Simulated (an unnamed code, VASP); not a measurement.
## Cross-check of SrP3 (C2/m) between VASP and the unnamed code

One calculation is typed for both programs; each brings its own data sets. How far apart do they land? The cell is taken from a series of runs on this material, whose earlier steps may have relaxed, scaled, displaced or heated it; both programs get it as it stands.

Program: the unnamed code. Level of theory: plane waves, with VASP 6.6.1 beside it; PBE. Results are calculated unless marked as measured.

## Step 1: Starting point

It takes space group C2/m (No. 12, monoclinic). The conventional cell has a = 11.536 Å, b = 7.437 Å, c = 8.617 Å, α = 90.00°, β = 103.87°, γ = 90.00°. Nearest to Sr lie 9 P at 3.08 to 3.49 Å. Nearest to Sr lie 11 P at 3.07 to 3.61 Å. P has 4 P at 2.18 to 3.52 Å and 4 Sr at 3.08 to 3.49 Å nearest. P has 5 P at 2.19 to 3.56 Å and 4 Sr at 3.07 to 3.61 Å nearest. Nearest to P lie 5 P at 2.18 to 3.43 Å and 2 Sr at 3.20 to 3.42 Å. P has 8 P at 2.19 to 3.52 Å and 2 Sr at 3.30 to 3.48 Å nearest. Farther neighbours are not listed.

Structure file:

```cif
data_structure
_symmetry_space_group_name_H-M 'C2/m'
_symmetry_Int_Tables_number 12
_cell_length_a 11.5356
_cell_length_b 7.4370
_cell_length_c 8.6165
_cell_angle_alpha 90.000
_cell_angle_beta 103.872
_cell_angle_gamma 90.000
_cell_volume 717.66
loop_
_atom_site_label
_atom_site_type_symbol
_atom_site_symmetry_multiplicity
_atom_site_Wyckoff_symbol
_atom_site_fract_x
_atom_site_fract_y
_atom_site_fract_z
_atom_site_occupancy
Sr1 Sr 4 i 0.95730 0.00000 0.25955 1
Sr2 Sr 4 i 0.29326 0.00000 0.22314 1
P1 P 8 j 0.40277 0.76364 0.97625 1
P2 P 8 j 0.65151 0.74789 0.48668 1
P3 P 4 i 0.67202 0.00000 0.16050 1
P4 P 4 i 0.58524 0.00000 0.36622 1
```

## Step 2: VASP: relaxation of cell and atoms, PBE

The relaxed volume is the usual yardstick between codes: in a stiff, nearly cubic crystal its relative difference is about their pressure difference at one cell divided by the bulk modulus.

Lines of VASP's logs that name or quote its potential files are left out.

File INCAR:

```
SYSTEM = SrP3
PREC = Accurate
ENCUT = 500
EDIFF = 1E-07
NELM = 120
ISMEAR = -1
SIGMA = 0.01
LREAL = .FALSE.
ALGO = Normal
GGA = PE
NBANDS = 66
LORBIT = 11
LWAVE = .FALSE.
LCHARG = .FALSE.
ISIF = 3
IBRION = 2
NSW = 80
EDIFFG = -0.005
LASPH = .TRUE.
GGA_COMPAT = .FALSE.
NELMIN = 4
EFERMI = MIDGAP
KPAR = 4
```

File POSCAR:

```
SrP3
1.0
    5.7677990000     -3.7185080000      0.0000000000
    5.7677990000      3.7185080000      0.0000000000
   -2.0658220000      0.0000000000      8.3652400000
Sr P
4 12
Direct
    0.9572995918      0.9572995052      0.2595532226
    0.2932596324      0.2932595456      0.2231352597
    0.7067405411      0.7067404544      0.7768647403
    0.0427005816      0.0427004949      0.7404467774
    0.6391327523      0.1664137686      0.9762469457
    0.9036183384      0.3993926321      0.4866752179
    0.6720231658      0.6720230791      0.1605034643
    0.6006074546      0.0963817483      0.5133247821
    0.5852423993      0.5852423126      0.3662193792
    0.3279770076      0.3279769208      0.8394965357
    0.3993927188      0.9036182516      0.4866752179
    0.4147577741      0.4147576874      0.6337806208
    0.3608674212      0.8335862314      0.0237530543
    0.0963818351      0.6006073679      0.5133247821
    0.1664138554      0.6391326656      0.9762469457
    0.8335863181      0.3608673344      0.0237530543
```

File KPOINTS:

```
Automatic mesh
0
Gamma
5 5 4
0 0 0
```

Potentials, in the order of the species: Sr_sv and P (PBE family, release 64).

Started as:

```sh
mpirun -np 4 vasp_std
```

Numbers of over 12 decimals in the logs are rounded to 6 here.

What it wrote:

```text
[banner, memory and clock lines left out]
running    4 mpi-ranks, on    1 nodes
 distrk:  each k-point on    1 cores,    4 groups
 distr:  one band on    1 cores,    1 groups

 POSCAR found type information on POSCAR SrP
 POSCAR found :  2 types and      16 ions
 LDA part: xc-table for (Slater+PW92), standard interpolation
 POSCAR, INCAR and KPOINTS ok, starting setup
 FFT: planning ... GRIDC
 FFT: planning ... GRID_SOFT
 FFT: planning ... GRID
 WAVECAR not read
 entering main loop
       N       E                     dE             d eps       ncg     rms          rms(c)
DAV:   1     0.517160080995E+03    0.51716E+03   -0.43653E+04  4356   0.130E+03
DAV:   2    -0.344672397294E+02   -0.55163E+03   -0.53224E+03  5230   0.269E+02
DAV:   3    -0.805325084714E+02   -0.46065E+02   -0.45620E+02  5848   0.656E+01
DAV:   4    -0.826426715669E+02   -0.21102E+01   -0.21033E+01  6872   0.136E+01
DAV:   5    -0.827258911284E+02   -0.83220E-01   -0.83197E-01  5968   0.232E+00    0.346E+01
DAV:   6    -0.818623844817E+02    0.86351E+00   -0.14639E+00  5256   0.364E+00    0.211E+01
DAV:   7    -0.817548157166E+02    0.10757E+00   -0.15696E+00  5568   0.385E+00    0.160E+00
DAV:   8    -0.817304154888E+02    0.24400E-01   -0.20709E-01  5512   0.126E+00    0.101E+00
DAV:   9    -0.817330528370E+02   -0.26373E-02   -0.28660E-02  5472   0.465E-01    0.274E-01
DAV:  10    -0.817337311097E+02   -0.67827E-03   -0.23087E-03  6592   0.127E-01    0.129E-01
DAV:  11    -0.817339707026E+02   -0.23959E-03   -0.17710E-04  5496   0.493E-02    0.483E-02
DAV:  12    -0.817340380546E+02   -0.67352E-04   -0.57535E-05  5120   0.268E-02    0.159E-02
DAV:  13    -0.817340432233E+02   -0.51687E-05   -0.69820E-06  5952   0.843E-03    0.577E-03
DAV:  14    -0.817340434854E+02   -0.26209E-06   -0.12248E-06  5128   0.374E-03    0.196E-03
DAV:  15    -0.817340432869E+02    0.19849E-06   -0.86064E-08  3584   0.103E-03    0.751E-04
DAV:  16    -0.817340431520E+02    0.13483E-06   -0.56906E-08  3288   0.877E-04    0.264E-04
DAV:  17    -0.817340431386E+02    0.13438E-07   -0.14589E-08  3168   0.350E-04
   1 F= -.81734043E+02 E0= -.81734043E+02  d E =-.817340E+02
[... from here on, the cycles between the ionic steps are left out ...]
   2 F= -.81750003E+02 E0= -.81750003E+02  d E =-.159600E-01
   6 F= -.81762877E+02 E0= -.81762877E+02  d E =-.779654E-03
   7 F= -.81762946E+02 E0= -.81762946E+02  d E =-.848275E-03
   8 F= -.81763167E+02 E0= -.81763167E+02  d E =-.221152E-03
   9 F= -.81763269E+02 E0= -.81763269E+02  d E =-.323358E-03
  10 F= -.81763273E+02 E0= -.81763273E+02  d E =-.326815E-03
  11 F= -.81763330E+02 E0= -.81763330E+02  d E =-.576941E-04
  12 F= -.81763336E+02 E0= -.81763336E+02  d E =-.631303E-04
  13 F= -.81763383E+02 E0= -.81763383E+02  d E =-.470222E-04
  14 F= -.81763386E+02 E0= -.81763386E+02  d E =-.498615E-04
 curvature:  -1.70 expect dE=-0.393E-04 dE for cont linesearch -0.298E-08
 trial: gam= 0.48931 g(F)=  0.207E-04 g(S)=  0.246E-05 ort =-0.390E-06 (trialstep = 0.160E+01)
 search vector abs. value=  0.435E-04
 bond charge predicted
       N       E                     dE             d eps       ncg     rms          rms(c)
DAV:   1    -0.817633953793E+02   -0.95841E-05   -0.68395E-03  4360   0.237E-01    0.381E-02
DAV:   2    -0.817634079103E+02   -0.12531E-04   -0.26087E-04  5304   0.511E-02    0.170E-02
DAV:   3    -0.817634066753E+02    0.12351E-05   -0.15460E-05  6488   0.100E-02    0.909E-03
DAV:   4    -0.817634059201E+02    0.75521E-06   -0.16074E-06  5864   0.422E-03    0.432E-03
DAV:   5    -0.817634056240E+02    0.29606E-06   -0.26105E-07  4112   0.160E-03    0.211E-03
DAV:   6    -0.817634053969E+02    0.22716E-06   -0.69970E-08  3080   0.873E-04    0.621E-04
DAV:   7    -0.817634053157E+02    0.81183E-07   -0.28475E-08  2872   0.535E-04
  15 F= -.81763405E+02 E0= -.81763405E+02  d E =-.195923E-04
 trial-energy change:   -0.000020  1 .order   -0.000020   -0.000037   -0.000003
 step:   1.7676(harm=  1.7536)  dis= 0.00111  next Energy=   -81.763405 (dE=-0.198E-04)
 reached required accuracy - stopping structural energy minimisation
```

From OUTCAR (step 2):

```text
ion  position               nearest neighbor table
   1  0.957  0.957  0.260-   5 3.08  15 3.08   6 3.19  11 3.19   7 3.20   8 3.33  14 3.33  16 3.49
                            13 3.49   2 3.96   4 4.02   9 4.02   9 4.02   2 4.15   2 4.15   3 4.46
   2  0.293  0.293  0.223-   8 3.07  14 3.07  13 3.17  16 3.17   5 3.24  15 3.24   9 3.30  10 3.42
                            12 3.48   6 3.61  11 3.61   1 3.96   7 3.96   7 3.96   1 4.15   1 4.15
   3  0.707  0.707  0.777-  11 3.07   6 3.07   5 3.17  15 3.17  13 3.24  16 3.24  12 3.30   7 3.42
                             9 3.48   8 3.61  14 3.61   4 3.96  10 3.96  10 3.96   4 4.15   4 4.15
   4  0.043  0.043  0.740-  16 3.08  13 3.08  14 3.19   8 3.19  10 3.20  11 3.33   6 3.33  15 3.49
                             5 3.49   3 3.96   1 4.02  12 4.02  12 4.02   3 4.15   3 4.15   2 4.46
   5  0.639  0.166  0.976-  10 2.18  16 2.18   1 3.08   3 3.17   2 3.24   4 3.49
   6  0.904  0.399  0.487-   9 2.19  14 2.23   3 3.07   1 3.19   4 3.33   2 3.61
   7  0.672  0.672  0.161-  13 2.18  16 2.18   9 2.23   1 3.20   3 3.42   2 3.96   2 3.96
   8  0.601  0.096  0.513-  12 2.19  11 2.23   2 3.07   4 3.19   1 3.33   3 3.61
   9  0.585  0.585  0.366-  11 2.19   6 2.19   7 2.23   2 3.30   3 3.48   1 4.02   1 4.02
  10  0.328  0.328  0.839-   5 2.18  15 2.18  12 2.23   4 3.20   2 3.42   3 3.96   3 3.96
  11  0.399  0.904  0.487-   9 2.19   8 2.23   3 3.07   1 3.19   4 3.33   2 3.61
  12  0.415  0.415  0.634-  14 2.19   8 2.19  10 2.23   3 3.30   2 3.48   4 4.02   4 4.02
  13  0.361  0.834  0.024-   7 2.18  15 2.18   4 3.08   2 3.17   3 3.24   1 3.49
  14  0.096  0.601  0.513-  12 2.19   6 2.23   2 3.07   4 3.19   1 3.33   3 3.61
  15  0.166  0.639  0.976-  10 2.18  13 2.18   1 3.08   3 3.17   2 3.24   4 3.49
  16  0.834  0.361  0.024-   7 2.18   5 2.18   4 3.08   2 3.17   3 3.24   1 3.49

  LATTYP: Found a base centered monoclinic cell.
 ALAT       =    11.5355980000
 B/A-ratio  =     0.6447013844
 C/A-ratio  =     0.7469526727
 COS(beta)  =    -0.2397505982

 Subroutine GETGRP returns: Found  4 space group operations
 (whereof  4 operations were pure point group operations)

The static configuration has the point symmetry C_2h.

 Found     33 irreducible k-points:

   k-points           NKPTS =     33   k-points in BZ     NKDIM =     33   number of bands    NBANDS=     66

   dimension x,y,z NGX =    50 NGY =   50 NGZ =   64
   dimension x,y,z NGXF=   100 NGYF=  100 NGZF=  128

   ENCUT  =  500.0 eV  36.75 Ry    6.06 a.u.  12.51 12.51 15.71*2*pi/ulx,y,z

   NELECT =     100.0000    total number of electrons

 k-points in reciprocal lattice and weights: Automatic mesh
   0.00000000  0.00000000  0.00000000       0.010
   0.20000000 -0.00000000  0.00000000       0.040
   0.40000000  0.00000000  0.00000000       0.040
   0.20000000  0.20000000  0.00000000       0.020
   0.40000000  0.20000000  0.00000000       0.040
  -0.40000000  0.20000000  0.00000000       0.040
  -0.20000000  0.20000000  0.00000000       0.020
   0.40000000  0.40000000  0.00000000       0.020
  -0.40000000  0.40000000  0.00000000       0.020
[...]
0.40000000  0.40000000  0.50000000       0.020
  -0.40000000  0.40000000  0.50000000       0.020

 average (electrostatic) potential at core
       1 -36.4146       2 -36.0972       3 -36.0972       4 -36.4146       5 -83.4834
       6 -83.5288       7 -84.2250       8 -83.5288       9 -84.2633      10 -84.2250
      11 -83.5288      12 -84.2633      13 -83.4834      14 -83.5288      15 -83.4834
      16 -83.4834

 E-fermi :   5.2616

 k-point     1 :       0.0000    0.0000    0.0000
  band No.  band energies     occupation
    ...
     46       3.7404      2.00000
     47       4.0038      2.00000
     48       4.2818      2.00000
     49       4.4782      2.00000
     50       5.0736      2.00000
     51       5.4436      0.00000
     52       6.1716      0.00000
     53       6.2761      0.00000
     54       6.3227      0.00000
     55       6.8588      0.00000
    ...

 k-point     2 :       0.2000   -0.0000    0.0000
  band No.  band energies     occupation
    ...
     46       3.6786      2.00000
     47       3.8436      2.00000
     48       4.1424      2.00000
     49       4.3719      2.00000
     50       4.7314      2.00000
     51       5.8889      0.00000
     52       6.3260      0.00000
     53       6.4093      0.00000
     54       6.7832      0.00000
     55       7.1259      0.00000
    ...

 k-point     3 :       0.4000    0.0000    0.0000
  band No.  band energies     occupation
    ...
     46       3.2421      2.00000
     47       3.6577      2.00000
     48       3.9402      2.00000
     49       4.3527      2.00000
     50       4.5104      2.00000
     51       6.5579      0.00000
     52       6.7045      0.00000
     53       6.8706      0.00000
     54       7.0226      0.00000
     55       7.2272      0.00000
    ...

  Total       -0.0213198     -0.0137199      0.0145433      0.0000000      0.0000000     -0.0094557
  in kB       -0.0946760     -0.0609266      0.0645833      0.0000000      0.0000000     -0.0419902
  external PRESSURE =      -0.0303398 kB  Pullay stress =       0.0000000 kB

  energy-cutoff  :      500.00
  volume of cell :      360.79
      direct lattice vectors                 reciprocal lattice vectors
     5.765927331 -3.729193110  0.009741325     0.086680504 -0.134077262  0.021199949
     5.765927331  3.729193110  0.009741325     0.086680504  0.134077262  0.021199949
    -2.051041202  0.000000000  8.386118296    -0.000201376  0.000000000  0.119195429

 POSITION                                       TOTAL-FORCE (eV/Angst)
 -----------------------------------------------------------------------------------
     10.51458     -0.00000      2.19030         0.000043      0.000000     -0.002469
      2.92477     -0.00000      1.88636         0.000748      0.000000     -0.002307
      6.55605     -0.00000      6.51924        -0.000748      0.000000      0.002307
     -1.03376     -0.00000      6.21530        -0.000043     -0.000000      0.002469
      2.63331     -1.77090      8.19271         0.000301      0.001226      0.001554
      6.50640     -1.89002      4.09852         0.001621     -0.001041      0.001976
      7.43616     -0.00000      1.36951        -0.000222      0.000000      0.000534
      2.97441     -1.89002      4.30708        -0.001621     -0.001041     -0.001976
      5.97266     -0.00000      3.08544         0.000869      0.000000      0.000345
      2.04465     -0.00000      7.03609         0.000222      0.000000     -0.000534
      6.50640      1.89002      4.09852         0.001621      0.001041      0.001976
      3.50815     -0.00000      5.32016        -0.000869      0.000000     -0.000345
      6.84750      1.77090      0.21289        -0.000301     -0.001226     -0.001554
      2.97441      1.89002      4.30708        -0.001621      0.001041     -0.001976
      2.63331      1.77090      8.19271         0.000301     -0.001226      0.001554
      6.84750     -1.77090      0.21289        -0.000301      0.001226     -0.001554
 -----------------------------------------------------------------------------------
    total drift:                               -0.002766      0.001742      0.000044

  FREE ENERGIE OF THE ION-ELECTRON SYSTEM (eV)
  ---------------------------------------------------
  free  energy   TOTEN  =       -81.7634053157 eV

  energy  without entropy=      -81.7634053156  energy(sigma->0) =      -81.76340532

 reached required accuracy - stopping structural energy minimisation

 total charge
# of ion       s       p       d       tot
------------------------------------------
    1        2.006   5.769   0.211   7.986
    2        2.010   5.772   0.221   8.002
    3        2.010   5.772   0.221   8.002
    4        2.006   5.769   0.211   7.986
    5        1.043   1.468   0.000   2.511
    6        1.051   1.443   0.000   2.493
    7        1.049   1.422   0.000   2.471
    8        1.051   1.443   0.000   2.493
    9        1.054   1.394   0.000   2.449
   10        1.049   1.422   0.000   2.471
   11        1.051   1.443   0.000   2.493
   12        1.054   1.394   0.000   2.449
   13        1.043   1.468   0.000   2.511
   14        1.051   1.443   0.000   2.493
   15        1.043   1.468   0.000   2.511
   16        1.043   1.468   0.000   2.511
--------------------------------------------------
tot         20.613  40.355   0.863  61.831

[... 3 further parts left out ...]
```

The run keeps the 4 symmetry operations of its start, so it cannot find a distortion of lower symmetry.

(Continued in part 2 of 2.)

[Lines on the potential files, build, host, timing and source positions are cut from VASP's logs without a mark.]

[Logs are printed without paths, hosts, clocks, repeated set-up lines and the standing remarks that a program may print on its own settings, such as how far it seeks lower states.]

[Hosts, paths, dates, database ids (printed as entryN), source tags and the programs' standing remarks are cut or masked in the printed files.]

[VASP runs that did not converge can be left out without a line of their own.]
